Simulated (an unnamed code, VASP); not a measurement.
# GaP: VASP beside the unnamed code, part 2 of 2

Aim: how closely do two programs agree when they are given the same cell, functional and k mesh? The cell is taken from a series of runs on this material, whose earlier steps may have relaxed, scaled, displaced or heated it; both programs get it as it stands.

VASP 6.6.1 and the unnamed code.

So far: Set-up; VASP: relaxation of cell and atoms, LDA.

## 3. The unnamed code: relaxation of cell and atoms, LDA

Level of this step: the unnamed code beside VASP: Kohn-Sham DFT, plane waves, LDA (unnamed code).

The unnamed code runs on its PAW soft_1 files.

The same cell, functional (in two slightly different forms) and mesh now go to the unnamed code, which takes its cutoff from its data sets.

Input file input.yaml:

```yaml
crystal:
  lattice:
    - [3.7990721911, 0.0, 0.0]
    - [-1.8995360956, 3.2900930283, 0.0]
    - [0.0, 0.0, 6.2651922415]
  atoms:
    - { symbol: Ga, position: [0.6666666667, 0.3333333333, 0.500108909] }
    - { symbol: Ga, position: [0.3333333333, 0.6666666667, 0.000108909] }
    - { symbol: P, position: [0.6666666667, 0.3333333333, 0.873891091] }
    - { symbol: P, position: [0.3333333333, 0.6666666667, 0.373891091] }
kpoints:
  mp_grid: { grid: [9, 9, 4] }
hamiltonian:
  xc: lda
  pseudopotentials: { kind: paw, paw: { folder: soft_1 }, xc_functional: pbe }
scf:
  occupations: { method: fixed }
output:
  forces: true
  stress: true
  eigenvalues: true
  write_density: true
  write_potential: true
  elf: true
  volumetric_format: npy
relax:
  adjacent_minimum: "off"
  f_tol: 0.001
  max_steps: 60
  cell: { stress_tol: 0.01 }
```

On the command line:

```bash
$ dft run input.yaml --threads 4 --pin off --max-ram 16384MiB --backend cpu --events-out ev --progress --plain --runs-dir out
```

Numbers of over 12 decimals in the logs are rounded to 6 here.

The program printed:

```text
Engine: dft, aarch64-unknown-linux-gnu
Pseudopotentials: kind: paw
Pseudopotential: Ga, paw, valence charge 13, recommended cutoff 420 eV (normal), soft_1/Ga.paw
Pseudopotential: P, paw, valence charge 5, recommended cutoff 420 eV (normal), soft_1/P.paw
Functional definition: SPW92
  exchange = slater_x
  correlation = pw_c
Crystal: 4 atoms, lattice volume = 78.311 Å³
Basis set: ecut = 420 eV, 1521 PW (Γ)
Bands: 22, of which v1, the nominal top of the filled ones, is band 18 counted from 1 (17 counted from 0)
Symmetry: 12 space group operations
Space group: P63mc (ITA 186), of the structure as read, at distance tolerance 4.3e-5 Å
k-points: 36 of 324 (time reversal used)
Non-local potential: Ga, projectors of the file, l = 0: 2, l = 1: 2, l = 2: 3, l = 3: 1
Non-local potential: P, projectors of the file, l = 0: 2, l = 1: 2, l = 2: 1
PAW form: soft (Blöchl's): semilocal exchange-correlation on the pseudo side does not see the compensation charge
PAW frozen core: Ga, regenerated for the run's functional, and the local potential with it (the file was generated under x = pbe(κ = 0.804, μ = 0.219515), c = pbe(β = 0.066725))
PAW frozen core: P, regenerated for the run's functional, and the local potential with it (the file was generated under x = pbe(κ = 0.804, μ = 0.219515), c = pbe(β = 0.066725))
PAW one-centre angular grid: Ga, 590 points (default); XC on 64 Gauss nodes
PAW one-centre angular grid: P, 110 points (default); XC on 64 Gauss nodes
Initial density: superposition of atomic densities (chi_scale 0.1, normalization cell, long waves kept (reshape's long-wave potential 0.00 eV rms))
Initial wavefunctions: pseudopotential atomic-orbital guess
Functional: x = slater, c = lda
SCF iter   1: F=—  HF=-8867.909707 eV  |F-HF|=—  |Δ(HF+E_count)|=         —  Δρ=4.50e-2  dr2=1.35e0  ethr=3.10e-3  ⟨swp⟩=5.0  Hψ=3375  notcnv=0  defer=68
preconditioner: auto → Resta (q_TF=auto, 2.397 Å⁻¹)  ε∞=4.3  [insulator: Δε(μ)=1.589 eV  Ē_g=13.901 eV  n_scr=22 (ndim 8)  ℏωp=25.2 eV  f_vac=0.000  ε∞_Penn≈4.3]
SCF iter   2: F=—  HF=-8867.617139 eV  |F-HF|=—  |Δ(HF+E_count)|=   2.93e-1  Δρ=2.56e-2  dr2=3.99e-1  ethr=3.10e-3  ⟨swp⟩=2.0  Hψ=1157  notcnv=0  defer=68
SCF iter   3: F=—  HF=-8867.528921 eV  |F-HF|=—  |Δ(HF+E_count)|=   8.82e-2  Δρ=4.92e-3  dr2=1.96e-2  ethr=1.11e-3  ⟨swp⟩=3.0  Hψ=1514  notcnv=0  defer=70
SCF iter   4: F=—  HF=-8867.510301 eV  |F-HF|=—  |Δ(HF+E_count)|=   1.86e-2  Δρ=2.09e-3  dr2=4.71e-3  ethr=5.43e-5  ⟨swp⟩=3.0  Hψ=1581  notcnv=0  defer=70
SCF iter   5: F=—  HF=-8867.509189 eV  |F-HF|=—  |Δ(HF+E_count)|=   1.11e-3  Δρ=8.56e-4  dr2=6.30e-4  ethr=1.31e-5  ⟨swp⟩=2.0  Hψ=1515  notcnv=0  defer=70
SCF iter   6: F=—  HF=-8867.509414 eV  |F-HF|=—  |Δ(HF+E_count)|=   2.25e-4  Δρ=1.05e-4  dr2=1.12e-5  ethr=1.75e-6  ⟨swp⟩=2.9  Hψ=1502  notcnv=0  defer=70
SCF iter   7: F=—  HF=-8867.509417 eV  |F-HF|=—  |Δ(HF+E_count)|=   3.55e-6  Δρ=3.00e-5  dr2=5.49e-7  ethr=3.10e-8  ⟨swp⟩=3.0  Hψ=1449  notcnv=0  defer=64
SCF iter   8: F=-8867.509418 eV  HF=-8867.509418 eV  |F-HF|=6.01e-9  |Δ(HF+E_count)|=   6.47e-7  Δρ=5.21e-6  dr2=2.43e-8  ethr=2.78e-10  ⟨swp⟩=13.9  Hψ=6905  notcnv=0
SCF 1 converged in 8 iterations: F = -8867.509418 eV  dr2 = 2.43e-8
  greatest PAW one-centre occupation: 0.995 electrons in one spin orbital (limit 2), on the Ga atom at site 1 (counted from 0), in its partial waves of l = 2
relax step   1: F+E_penalty+E_count = -8867.50941781 eV  Δ(F+E_penalty+E_count) = +0.000e0 eV  max|allowed force component| = 2.582e-4 eV/Å  Δτ_max = 0.0000 Å  P = -0.002 GPa  Ω = 78.311 Å³  (8 SCF iters, dr2 threshold 1.00e-7 eV, accepted)
Initial density: handed on by an earlier stage of this run
Initial wavefunctions: pseudopotential atomic-orbital guess (no wavefunctions were taken with the density)
iter 1 solved again at ethr=9.03e-7 eV; its pass at ethr=3.10e-3 eV (dr2=3.25e-4 eV) is discarded
SCF iter   1: F=—  HF=-8867.509417 eV  |F-HF|=—  |Δ(HF+E_count)|=         —  Δρ=5.58e-6  dr2=2.51e-8  ethr=9.03e-7  ⟨swp⟩=3.3  Hψ=5517  notcnv=0  defer=70
eigensolver tolerance schedule: the retry pair's looser diagonalisation over-reported the residual by 12951.45 of it (diagonalisation noise at an unbounded share of the residual, at the tolerance the schedule requests for it); recorded, not acted on — ethr = c·dr2/N_el stays at c = 1.0e-1
preconditioner: auto → Resta (q_TF=auto, 2.397 Å⁻¹)  ε∞=4.2  [insulator: Δε(μ)=1.286 eV  Ē_g=14.003 eV  n_scr=22 (ndim 8)  ℏωp=25.2 eV  f_vac=0.015  ε∞_Penn≈4.2]
SCF iter   2: F=—  HF=-8867.509418 eV  |F-HF|=—  |Δ(HF+E_count)|=   5.83e-7  Δρ=3.26e-6  dr2=1.00e-8  ethr=6.97e-11  ⟨swp⟩=3.9  Hψ=2080  notcnv=0  defer=70
SCF iter   3: F=—  HF=-8867.509418 eV  |F-HF|=—  |Δ(HF+E_count)|=   6.19e-9  Δρ=2.14e-6  dr2=3.54e-9  ethr=2.79e-11  ⟨swp⟩=2.0  Hψ=1440  notcnv=0  defer=70
SCF iter   4: F=—  HF=-8867.509418 eV  |F-HF|=—  |Δ(HF+E_count)|=   1.98e-9  Δρ=6.90e-7  dr2=4.95e-10  ethr=9.85e-12  ⟨swp⟩=2.0  Hψ=1345  notcnv=0  defer=70
SCF iter   5: F=—  HF=-8867.509418 eV  |F-HF|=—  |Δ(HF+E_count)|=  3.46e-11  Δρ=3.12e-7  dr2=9.98e-11  ethr=1.38e-12  ⟨swp⟩=2.6  Hψ=1051  notcnv=0  defer=70
SCF iter   6: F=—  HF=-8867.509418 eV  |F-HF|=—  |Δ(HF+E_count)|=  9.09e-12  Δρ=7.78e-8  dr2=3.49e-12  ethr=1.00e-12  ⟨swp⟩=2.0  Hψ=1371  notcnv=0  defer=70
SCF iter   7: F=-8867.509418 eV  HF=-8867.509418 eV  |F-HF|=0.00e0  |Δ(HF+E_count)|=  1.82e-12  Δρ=1.31e-8  dr2=5.30e-14  ethr=1.00e-12  ⟨swp⟩=11.1  Hψ=4789  notcnv=0
SCF 2 converged in 7 iterations: F = -8867.509418 eV  dr2 = 5.30e-14
  greatest PAW one-centre occupation: 0.995 electrons in one spin orbital (limit 2), on the Ga atom at site 0 (counted from 0), in its partial waves of l = 2
relax step   2: F+E_penalty+E_count = -8867.50941781 eV  Δ(F+E_penalty+E_count) = -3.482e-9 eV  max|allowed force component| = 2.589e-4 eV/Å  Δτ_max = 0.0000 Å  P = -0.002 GPa  Ω = 78.311 Å³  stress off target by 5.90e-3 GPa  SCF on the basis re-selected at this cell (its energy is not comparable with the rows above)  (7 SCF iters)
basis re-selected at this cell: Δ(F+E_penalty+E_count) = -3.482e-9 eV, ΔP = -0.000 GPa vs the last step (what re-selecting the basis moved, of the pressure what is left beyond the Pulay correction that the steps carried, after the strain that the cell walked since its last selection, with what the two solves' SCF thresholds leave and, on support functions, any second-order correction that the steps lacked; it is no m [...]
SCF converged after 7 iterations
Free energy (F): -8867.509418 eV
Harris-Foulkes:  -8867.509418 eV  (|F-HF|=0.00e0)
Internal energy: -8867.509418 eV  (E = F + TS)
E sigma→0 (E₀):  -8867.509418 eV
Fermi energy:    7.359693 eV
--- Per-component energies (eV) ---
  E_band       = -117.128014
  E_kinetic    = 364.280214
  E_local      = -3321.756943  (includes V_loc(G=0)·N_el)
  E_nonlocal   = -114.481913
  E_hartree    = 2015.021875
  E_xc         = -271.886966
  E_vxc        = -237.170815  (∫ρ·V_xc dr)
  E_paw        = -4890.345643  (= ΣΔE_a)
  E_vpaw       = -838.041868  (= ΣTr[D̂ρ^β])
  E_aug_tail   = -0.000438  (compensation charges beyond the density's cutoff)
  E_ewald      = -2652.031270
  E_core_change = 3.691666  (= ΣΔE_core)
  E_smearing   = -0.000000  (= −TS)
  E_closure    = 0.000000  (closes the sum)
  Σ components = -8867.509418   (vs F -8867.509418, Δ=0.00e0)
--- Forces (eV/Å), atoms counted from 1 ---
  atom   1  Ga     0.00000000     0.00000000     0.00025887
  atom   2  Ga    -0.00000000    -0.00000000     0.00025887
  atom   3  P     -0.00000000    -0.00000000    -0.00025887
  atom   4  P      0.00000000     0.00000000    -0.00025887
  max |Σ_I F_I| component: 1.28e-9 eV/Å
--- Stress (GPa, compression-positive) ---
       -0.005820       0.000000       0.000000
       -0.000000      -0.005820      -0.000000
        0.000000      -0.000000       0.005896
  P = ⅓ Tr σ = -0.0019 GPa (-0.019 kbar)
--- Band table (eV; the first three rows and the last of 36) ---
  k-point 0: bands = [... 14 lower, 6.0471, 7.1582, 7.3597, 7.3597, 8.6459, 9.2521, 10.8821, 10.8821]
  k-point 1: bands = [... 14 lower, 6.2007, 6.2007, 7.1132, 7.1132, 8.8507, 10.0890, 11.1034, 11.1034]
  k-point 2: bands = [... 14 lower, 6.6136, 6.6136, 6.6136, 6.6136, 9.4394, 9.4394, 11.6792, 11.6792]
  k-point 35: bands = [... 14 lower, 3.1574, 3.1574, 5.5168, 5.5168, 9.7313, 9.7313, 12.0016, 12.0016]
--- Relaxed structure (1 steps of the walk, 1 accepted, 1 SCFs on fresh bases) ---
  F+E_penalty+E_count = -8867.50941781 eV   max|allowed force component| = 2.589e-4 eV/Å   (the final SCF, on the basis selected at the relaxed cell)
  cell:  # Å, volume = 78.3105 Å³
    - [3.799072, 2.886754702811357e-11, 0.0]
    - [-1.899536, 3.290093, 0.0]
    - [0.0, 0.0, 6.2651922415]
  atoms:
    - { symbol: Ga, position: [0.666667, 0.333333, 0.500108909] }
    - { symbol: Ga, position: [0.333333, 0.666667, 0.000108909] }
    - { symbol: P, position: [0.666667, 0.333333, 0.873891] }
    - { symbol: P, position: [0.333333, 0.666667, 0.373891091] }
```

Run time: 5.2 s. Hardware: 4 threads of Arm Neoverse V1, shared host; peak memory 0.36 GiB.

## 4. Differences

Known differences besides the potentials themselves: the two LDA forms differ slightly; fixed occupations in the unnamed code, narrow Gaussian smearing in VASP; the cutoff is 420 eV in the unnamed code and 500 eV in VASP; VASP's log shows a relativistic correction to its local exchange, the unnamed code's none; the unnamed code adds a Pulay correction to the stress that steers its cell, VASP none. Total energies have different zeros and are not compared.

Both answers:

```csv
quantity,unnamed code,VASP,difference
volume (Å³),78.31,78.39,-0.10 %
"edge a after relaxation, in the typed setting (Å)",3.799,3.800,-0.03 %
"edge c after relaxation, in the typed setting (Å)",6.265,6.268,-0.04 %
```

## 5. Summary of results

```json
{
 "difference in volume (relaxation of cell and atoms, LDA)": "-0.10 %"
}
```

In words: The difference in volume is -0.10 % (relaxation of cell and atoms, LDA), within the 1.2 % picked in this series as the mark of a large difference, as far as the stopping tolerances let one tell. 1 further pair of this series is not shown here. Such differences can come from data sets, numerical settings and the points named under the comparisons, not from the functional's error against experiment.

[Lines on the potential files, build, host, timing and source positions are cut from VASP's logs without a mark.]

[Logs are printed without paths, hosts, clocks, repeated set-up lines and the standing remarks that a program may print on its own settings, such as how far it seeks lower states.]

[Hosts, paths, dates, database ids (printed as entryN), source tags and the programs' standing remarks are cut or masked in the printed files.]

[VASP runs that did not converge can be left out without a line of their own.]
